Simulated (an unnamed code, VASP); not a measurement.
## Cross-check of Li2Se between VASP and the unnamed code

Aim: how closely do two programs agree when they are given the same cell, functional and k mesh? The cell comes out of the VASP series on this material, whose earlier steps may have relaxed, scaled or displaced it; both programs get it as it stands.

Main program and level: unnamed code; plane waves, with VASP 6.6.1 beside it; relaxation of cell and atoms at r2SCAN.

## Step 1: The structure

The structure is cubic, space group Fm-3m (No. 225). The conventional cell has a = 5.972 Å, b = 5.972 Å, c = 5.972 Å, α = 90.00°, β = 90.00°, γ = 90.00°. Nearest to Se lie 8 Li at 2.59 Å. Nearest to Li lie 4 Se at 2.59 Å. Farther neighbours and most contacts between anions are not listed.

Coordinates:

```cif
data_structure
_symmetry_space_group_name_H-M 'P 1'
_symmetry_Int_Tables_number 1
_cell_length_a 4.2227
_cell_length_b 4.2227
_cell_length_c 4.2227
_cell_angle_alpha 60.000
_cell_angle_beta 60.000
_cell_angle_gamma 60.000
_cell_volume 53.24
loop_
_atom_site_label
_atom_site_type_symbol
_atom_site_fract_x
_atom_site_fract_y
_atom_site_fract_z
_atom_site_occupancy
Se1 Se 0.00000 0.00000 0.00000 1
Li2 Li 0.75000 0.75000 0.75000 1
Li3 Li 0.25000 0.25000 0.25000 1
```

## Step 2: unnamed code: relaxation of cell and atoms, r2SCAN

The unnamed code runs on its default PAW (the set named soft_2) files.

The relaxed volume is the usual yardstick between codes: its relative difference is about their pressure difference at one cell divided by the bulk modulus.

input.yaml

```yaml
crystal:
  lattice:
    - [0.0, 2.9859196153, 2.9859196153]
    - [2.9859196153, 0.0, 2.9859196153]
    - [2.9859196153, 2.9859196153, 0.0]
  atoms:
    - { symbol: Se, position: [0.0, 0.0, 0.0] }
    - { symbol: Li, position: [0.75, 0.75, 0.75] }
    - { symbol: Li, position: [0.25, 0.25, 0.25] }
hamiltonian:
  xc: r2scan
  pseudopotentials: { kind: paw }
kpoints:
  mp_grid: { grid: [6, 6, 6] }
scf:
  occupations: { method: gaussian, width: 0.03 }
relax:
  f_tol: 0.01
  max_steps: 60
  cell: { stress_tol: 0.05 }
output:
  forces: true
  stress: true
```

Run with:

```console
> dft run input.yaml --threads 4 --pin off --max-ram 9216MiB --backend cpu --events-out ev --progress --plain --runs-dir out
```

Numbers of over 12 decimals in the logs are rounded to 6 here.

The program printed:

```text
Engine: dft, aarch64-unknown-linux-gnu
Pseudopotentials: kind: paw
Pseudopotential: Se, paw, valence charge 16, recommended cutoff 500 eV (meta_gga), Se.paw
Pseudopotential: Li, paw, valence charge 3, recommended cutoff 500 eV (meta_gga), Li.paw
Functional definition: r2SCAN
  parameter k0 = 0.174
  parameter k1 = 0.065
  parameter a1 = 4.9479
  exchange = r2scan_x(k0 = k0, k1 = k1, a1 = a1)
  correlation = r2scan_c
Crystal: 3 atoms, lattice volume = 53.243 Å³
Basis set: ecut = 500 eV, 1363 PW (Γ), exchange–correlation on 128×128×128 points (64 copies of the dense FFT grid, shifted against one another)
Bands: 15, of which v1, the nominal top of the filled ones, is band 11 counted from 1 (10 counted from 0)
Symmetry: 48 space group operations
Space group: Fm-3m (ITA 225), of the structure as read, at distance tolerance 3.8e-5 Å
k-points: 16 of 216
Non-local potential: Se, projectors of the file, l = 0: 2, l = 1: 2, l = 2: 3, l = 3: 1
Non-local potential: Li, projectors of the file, l = 0: 3, l = 1: 2, l = 2: 1
PAW form: soft (Blöchl's): semilocal exchange-correlation on the pseudo side does not see the compensation charge
PAW frozen core: Se, regenerated for the run's functional (the file was generated under x = pbe(κ = 0.804, μ = 0.219515), c = pbe(β = 0.066725))
PAW one-centre angular grid: Se, 590 points (default); XC on 160 Gauss nodes
PAW one-centre angular grid: Li, 302 points (default); XC on 327 of its mesh's 2665 points in the sphere
Initial density: superposition of atomic densities (neutral atoms: chi_scale 0, normalization atom), corrected by the library's trained network
Initial wavefunctions: pseudopotential atomic-orbital guess
Functional: x = r2scan, c = r2scan; τ floored in thin density (d = 2e-4 eV/Å³)
SCF iter   1: F=—  HF=-5892.623630 eV  |F-HF|=—  |Δ(HF+E_count)|=         —  Δρ=3.72e-3  dr2=1.11e-2  dr2_τ=7.68e-3  ethr=1.77e-3  ⟨swp⟩=5.8  Hψ=1150  notcnv=0
preconditioner: auto → none  [insulator: Δε(μ)=3.511 eV  Ē_g=11.334 eV  σ=0.030 eV  W_gap=1.00  n_scr=14 (ndim 8)  ℏωp=14.4 eV  f_vac=0.044  D(μ)=0.00/eV (n_scr^D=0)  ε∞_Penn≈2.6]
SCF iter   2: F=—  HF=-5892.681207 eV  |F-HF|=—  |Δ(HF+E_count)|=   5.76e-2  Δρ=1.57e-3  dr2=8.15e-4  dr2_τ=1.05e-4  ethr=5.04e-5  ⟨swp⟩=2.8  Hψ=642  notcnv=0
SCF iter   3: F=—  HF=-5892.681630 eV  |F-HF|=—  |Δ(HF+E_count)|=   4.23e-4  Δρ=6.91e-4  dr2=1.89e-4  dr2_τ=5.62e-6  ethr=3.70e-6  ⟨swp⟩=2.0  Hψ=472  notcnv=0
SCF iter   4: F=—  HF=-5892.681713 eV  |F-HF|=—  |Δ(HF+E_count)|=   8.28e-5  Δρ=5.69e-5  dr2=1.69e-6  dr2_τ=7.43e-8  ethr=8.58e-7  ⟨swp⟩=2.0  Hψ=298  notcnv=0
SCF iter   5: F=—  HF=-5892.681713 eV  |F-HF|=—  |Δ(HF+E_count)|=   1.88e-7  Δρ=9.69e-6  dr2=4.36e-8  dr2_τ=1.95e-9  ethr=7.69e-9  ⟨swp⟩=2.0  Hψ=304  notcnv=0
SCF iter   6: F=-5892.681713 eV  HF=-5892.681713 eV  |F-HF|=7.41e-9  |Δ(HF+E_count)|=   4.70e-8  Δρ=3.66e-6  dr2=3.91e-9  dr2_τ=2.68e-10  ethr=1.98e-10  ⟨swp⟩=2.0  Hψ=793  notcnv=0
SCF 1 converged in 6 iterations: F = -5892.681713 eV  dr2 = 3.91e-9
  greatest PAW one-centre occupation: 1.000 electrons in one spin orbital (limit 2), on the Se atom at site 0 (counted from 0), in its partial waves of l = 2
relax step   1: F+E_penalty+E_count = -5892.68171301 eV  Δ(F+E_penalty+E_count) = +0.000e0 eV  max|allowed force component| = 2.159e-17 eV/Å  Δτ_max = 0.0000 Å  P = +0.242 GPa  Ω = 53.243 Å³  (6 SCF iters, dr2 threshold 1.00e-7 eV, accepted)
[...]
relax step   2: F+E_penalty+E_count = -5892.68197188 eV  Δ(F+E_penalty+E_count) = -2.589e-4 eV  max|allowed force component| = 1.079e-17 eV/Å  Δτ_max = 0.0000 Å  P = +0.025 GPa  Ω = 53.568 Å³  energy of the carried Pulay correction = -9.780e-6 eV  (4 SCF iters, dr2 threshold 1.46e-7 eV, accepted)
[...]
relax step   3: F+E_penalty+E_count = -5892.68198340 eV  Δ(F+E_penalty+E_count) = -1.152e-5 eV  max|allowed force component| = 2.506e-17 eV/Å  Δτ_max = 0.0000 Å  P = +0.025 GPa  Ω = 53.568 Å³  stress off target by 2.45e-2 GPa  SCF on the basis re-selected at this cell (its energy is not comparable with the rows above)  (5 SCF iters)
basis re-selected at this cell: Δ(F+E_penalty+E_count) = -1.152e-5 eV, ΔP = -0.000 GPa vs the last step (what re-selecting the basis moved, of the pressure what is left beyond the Pulay correction that the steps carried, after the strain that the cell walked since its last selection, with what the two solves' SCF thresholds leave and, on support functions, any second-order correction that the steps lacked; it is no m [...]
SCF converged after 5 iterations
Free energy (F): -5892.681983 eV
Harris-Foulkes:  -5892.681983 eV  (|F-HF|=1.64e-11)
Internal energy: -5892.681983 eV  (E = F + TS)
E sigma→0 (E₀):  -5892.681983 eV
Fermi energy:    4.942503 eV
--- Per-component energies (eV) ---
  E_band       = -607.389062
  E_kinetic    = 164.932858
  E_local      = -3012.488380  (includes V_loc(G=0)·N_el)
  E_nonlocal   = -662.664593
  E_hartree    = 1428.940311
  E_xc         = -120.989286
  E_vxc        = -137.954079  (∫ρ·V_xc dr)
  E_paw        = -1968.279230  (= ΣΔE_a)
  E_vpaw       = 175.834766  (= ΣTr[D̂ρ^β])
  E_aug_tail   = -0.000422  (compensation charges beyond the density's cutoff)
  E_vtau       = 7.070200  (kinetic-family band-sum trace: ∫τ·v_τ [+ j·A + Jᵃ·Aᵃ] dr)
  E_ewald      = -1720.368470
  E_core_change = -1.764770  (= ΣΔE_core)
  E_smearing   = -0.000000  (= −TS)
  E_closure    = -0.000000  (closes the sum)
  Σ components = -5892.681983   (vs F -5892.681983, Δ=0.00e0)
--- Forces (eV/Å), atoms counted from 1 ---
  atom   1  Se     0.00000000    -0.00000000     0.00000000
  atom   2  Li    -0.00000000    -0.00000000     0.00000000
  atom   3  Li     0.00000000     0.00000000     0.00000000
  max |Σ_I F_I| component: 9.25e-18 eV/Å
--- Stress (GPa, compression-positive) ---
        0.024515      -0.000000      -0.000000
       -0.000000       0.024515      -0.000000
       -0.000000      -0.000000       0.024515
  P = ⅓ Tr σ = 0.0245 GPa (0.245 kbar)
--- Relaxed structure (2 steps of the walk, 2 accepted, 1 SCFs on fresh bases) ---
  F+E_penalty+E_count = -5892.68198340 eV   max|allowed force component| = 2.506e-17 eV/Å   (the final SCF, on the basis selected at the relaxed cell)
  cell:  # Å, volume = 53.5676 Å³
    - [0, 2.991972, 2.991972]
    - [2.991972, 0, 2.991972]
    - [2.991972, 2.991972, 0]
  atoms:
    - { symbol: Se, position: [0, 0, 0] }
    - { symbol: Li, position: [0.750000, 0.750000, 0.750000] }
    - { symbol: Li, position: [0.25, 0.25, 0.25] }
```

Wall time 2.3 s (4 threads of Arm Neoverse V1, shared host); peak memory 0.46 GiB; 7.8 s of CPU time.

## Step 3: VASP: relaxation of cell and atoms, r2SCAN

The same cell, functional, mesh and smearing now go to VASP, with its own data sets and cutoff.

Lines of VASP's logs that name or quote its potential files are left out.

INCAR

```
SYSTEM = Li2Se
PREC = Accurate
ENCUT = 650
EDIFF = 1E-06
NELM = 100
ISMEAR = 0
SIGMA = 0.03
LREAL = .FALSE.
ALGO = Normal
METAGGA = R2SCAN
LASPH = .TRUE.
NBANDS = 12
LORBIT = 11
LWAVE = .FALSE.
LCHARG = .FALSE.
KPAR = 4
IBRION = 2
NSW = 50
ISIF = 3
EDIFFG = -0.006
```

POSCAR

```
Li2Se
1.0
    0.0000000000      2.9859196153      2.9859196153
    2.9859196153      0.0000000000      2.9859196153
    2.9859196153      2.9859196153      0.0000000000
Se Li
1 2
Direct
    0.0000000000      0.0000000000      0.0000000000
    0.7500000000      0.7500000000      0.7500000000
    0.2500000000      0.2500000000      0.2500000000
```

KPOINTS

```
Automatic mesh
0
Gamma
6 6 6
0 0 0
```

Potentials, in the order of the species: Se and Li_sv (PBE family, release 64).

Run with:

```console
> mpirun -np 4 vasp_std
```

The program printed:

```text
[banner, memory and clock lines left out]
running    4 mpi-ranks, on    1 nodes
 distrk:  each k-point on    1 cores,    4 groups
 distr:  one band on    1 cores,    1 groups

 POSCAR found type information on POSCAR SeLi
 POSCAR found :  2 types and       3 ions
|                                                                             |
|               ----> ADVICE to this user running VASP <----                  |
|                                                                             |
|     You enforced a specific xc type in the INCAR file but a different       |
|     [... a line on the potential file left out ...]
|     I HOPE YOU KNOW WHAT YOU ARE DOING!                                     |
|                                                                             |

 LDA part: xc-table for (None), standard interpolation
 POSCAR, INCAR and KPOINTS ok, starting setup
 FFT: planning ... GRIDC
 FFT: planning ... GRID_SOFT
 FFT: planning ... GRID
 WAVECAR not read
 entering main loop
       N       E                     dE             d eps       ncg     rms          rms(c)
DAV:   1     0.404513969987E+02    0.40451E+02   -0.64912E+03   384   0.118E+03
DAV:   2    -0.163639549689E+02   -0.56815E+02   -0.51896E+02   452   0.229E+02
DAV:   3    -0.250041590781E+02   -0.86402E+01   -0.86024E+01   752   0.545E+01
DAV:   4    -0.251574387840E+02   -0.15328E+00   -0.15322E+00   480   0.114E+01
DAV:   5    -0.251622588251E+02   -0.48200E-02   -0.48197E-02   604   0.138E+00    0.308E+00
DAV:   6    -0.234201930194E+02    0.17421E+01   -0.67665E-01   564   0.567E+00    0.227E+00
DAV:   7    -0.234368468632E+02   -0.16654E-01   -0.24445E-01   440   0.304E+00    0.711E-01
DAV:   8    -0.234389594918E+02   -0.21126E-02   -0.12607E-02   440   0.870E-01    0.268E-01
DAV:   9    -0.234399254978E+02   -0.96601E-03   -0.25586E-03   440   0.511E-01    0.190E-01
DAV:  10    -0.234399439758E+02   -0.18478E-04   -0.98195E-05   616   0.915E-02    0.654E-02
DAV:  11    -0.234399801117E+02   -0.36136E-04   -0.37898E-05   420   0.600E-02    0.254E-02
DAV:  12    -0.234399769257E+02    0.31860E-05   -0.29890E-06   520   0.160E-02    0.981E-03
DAV:  13    -0.234399750033E+02    0.19224E-05   -0.28742E-07   320   0.494E-03    0.147E-03
DAV:  14    -0.234399751067E+02   -0.10334E-06   -0.46205E-08   216   0.177E-03
   1 F= -.23439975E+02 E0= -.23439975E+02  d E =-.234400E+02
 curvature:   0.00 expect dE= 0.000E+00 dE for cont linesearch  0.000E+00
 trial: gam= 0.00000 g(F)=  0.320E-49 g(S)=  0.244E-05 ort = 0.000E+00 (trialstep = 0.100E+01)
 search vector abs. value=  0.244E-05
 reached required accuracy - stopping structural energy minimisation
```

Hardware: 4 MPI ranks of Intel Xeon 6975P-C (Granite Rapids), shared host.

From OUTCAR (step 3):

```text
ion  position               nearest neighbor table
   1  0.000  0.000  0.000-   2 2.59   3 2.59   2 2.59   2 2.59   3 2.59   2 2.59   3 2.59   3 2.59

  LATTYP: Found a face centered cubic cell.
 ALAT       =     5.9718392306

 Subroutine GETGRP returns: Found 48 space group operations
 (whereof 48 operations were pure point group operations)

The static configuration has the point symmetry O_h .

 Found     16 irreducible k-points:

   k-points           NKPTS =     16   k-points in BZ     NKDIM =     16   number of bands    NBANDS=     12

   dimension x,y,z NGX =    36 NGY =   36 NGZ =   36
   dimension x,y,z NGXF=    72 NGYF=   72 NGZF=   72

   ENCUT  =  650.0 eV  47.77 Ry    6.91 a.u.   8.78  8.78  8.78*2*pi/ulx,y,z

   NELECT =      12.0000    total number of electrons

 k-points in reciprocal lattice and weights: Automatic mesh
   0.00000000  0.00000000  0.00000000       0.005
   0.16666667  0.00000000  0.00000000       0.037
   0.33333333  0.00000000  0.00000000       0.037
   0.50000000  0.00000000  0.00000000       0.019
   0.16666667  0.16666667  0.00000000       0.028
   0.33333333  0.16666667  0.00000000       0.111
   0.50000000  0.16666667  0.00000000       0.111
  -0.33333333  0.16666667  0.00000000       0.111
  -0.16666667  0.16666667  0.00000000       0.056
[...]
-0.33333333  0.33333333  0.16666667       0.111
  -0.33333333  0.50000000  0.16666667       0.056

 average (electrostatic) potential at core
       1 -59.5790       2 -67.1597       3 -67.1597

 E-fermi :   0.9882

 k-point     1 :       0.0000    0.0000    0.0000
  band No.  band energies     occupation
    ...
      2     -45.3180      2.00000
      3     -11.0144      2.00000
      4       0.7984      2.00000
      5       0.7984      2.00000
      6       0.7984      2.00000
      7       5.0141      0.00000
      8       7.1148      0.00000
      9       7.1148      0.00000
     10       7.1151      0.00000
     11      12.0266      0.00000
    ...

 k-point     2 :       0.1667    0.0000    0.0000
  band No.  band energies     occupation
    ...
      2     -45.3198      2.00000
      3     -10.9250      2.00000
      4      -0.2032      2.00000
      5       0.6443      2.00000
      6       0.6443      2.00000
      7       5.7225      0.00000
      8       7.4914      0.00000
      9       7.4917      0.00000
     10       7.7947      0.00000
     11      10.6479      0.00000
    ...

 k-point     3 :       0.3333    0.0000    0.0000
  band No.  band energies     occupation
    ...
      2     -45.3240      2.00000
      3     -10.7316      2.00000
      4      -1.5859      2.00000
      5       0.3797      2.00000
      6       0.3797      2.00000
      7       6.4958      0.00000
      8       7.5969      0.00000
      9       7.5971      0.00000
     10       9.0291      0.00000
     11      11.2147      0.00000
    ...

  Total       -0.0071085     -0.0071085     -0.0071085     -0.0000000      0.0000000     -0.0000000
  in kB       -0.2139068     -0.2139068     -0.2139068     -0.0000000      0.0000000     -0.0000000
  external PRESSURE =      -0.2139068 kB  Pullay stress =       0.0000000 kB

  energy-cutoff  :      650.00
  volume of cell :       53.24
      direct lattice vectors                 reciprocal lattice vectors
     0.000000000  2.985919615  2.985919615    -0.167452599  0.167452599  0.167452599
     2.985919615  0.000000000  2.985919615     0.167452599 -0.167452599  0.167452599
     2.985919615  2.985919615  0.000000000     0.167452599  0.167452599 -0.167452599

 POSITION                                       TOTAL-FORCE (eV/Angst)
 -----------------------------------------------------------------------------------
      0.00000      0.00000      0.00000        -0.000000     -0.000000     -0.000000
      4.47888      4.47888      4.47888        -0.000000      0.000000     -0.000000
      1.49296      1.49296      1.49296         0.000000     -0.000000      0.000000
 -----------------------------------------------------------------------------------
    total drift:                                0.000000      0.000000      0.000000

  FREE ENERGIE OF THE ION-ELECTRON SYSTEM (eV)
  ---------------------------------------------------
  free  energy   TOTEN  =       -23.4399751067 eV

  energy  without entropy=      -23.4399751067  energy(sigma->0) =      -23.43997511

 reached required accuracy - stopping structural energy minimisation

 total charge
# of ion       s       p       d       tot
------------------------------------------
    1        1.414   2.568   0.004   3.986
    2        2.015   0.016   0.000   2.031
    3        2.015   0.016   0.000   2.031
--------------------------------------------------
tot          5.444   2.600   0.004   8.048

[... 3 further parts left out ...]
```

## Step 4: Comparison

Known differences besides the PAW data sets themselves: VASP keeps PBE cores, the unnamed code makes them for the functional; both relaxations stop at a tolerance, which leaves soft axes loose, and VASP keeps its plane-wave basis; the data sets hold 22 valence electrons in the unnamed code (default PAW (the set named soft_2) files) and 12 in VASP; the cutoff is 500 eV in the unnamed code and 650 eV in VASP; the unnamed code adds a Pulay correction to the stress that steers its cell, VASP none. Total energies have different zeros and are not compared.

Both answers:

| quantity | unnamed code | VASP | difference |
| --- | --- | --- | --- |
| volume (Å³) | 53.57 | 53.24 | +0.61 % |
| edge a after relaxation, in the typed setting (Å) | 4.231 | 4.223 | +0.20 % |

The walks stopped with 0.02 GPa left in the unnamed code and -0.02 GPa in VASP; each walk ends within a tolerance, so the volume difference is uncertain by about these residues over the bulk modulus, most in soft cells.

## Step 5: Outcome

* difference in volume (relaxation of cell and atoms, r2SCAN): 0.61 %

The difference in volume is 0.61 % (relaxation of cell and atoms, r2SCAN), within the 1.2 % picked in this series as the mark of a large difference, as far as the stopping tolerances let one tell. 1 further run on this material is not shown. Differences of this kind measure data sets and numerical settings, not the functional's error against experiment.

[Lines on the potential files, build, host, timing and source positions are cut from VASP's logs without a mark.]

[Logs are printed without paths, hosts, clocks, repeated set-up lines and the standing remarks that a program may print on its own settings, such as how far it seeks lower states.]

[Hosts, paths, dates, database ids (printed as entryN), source tags and the programs' standing remarks are cut or masked in the printed files.]
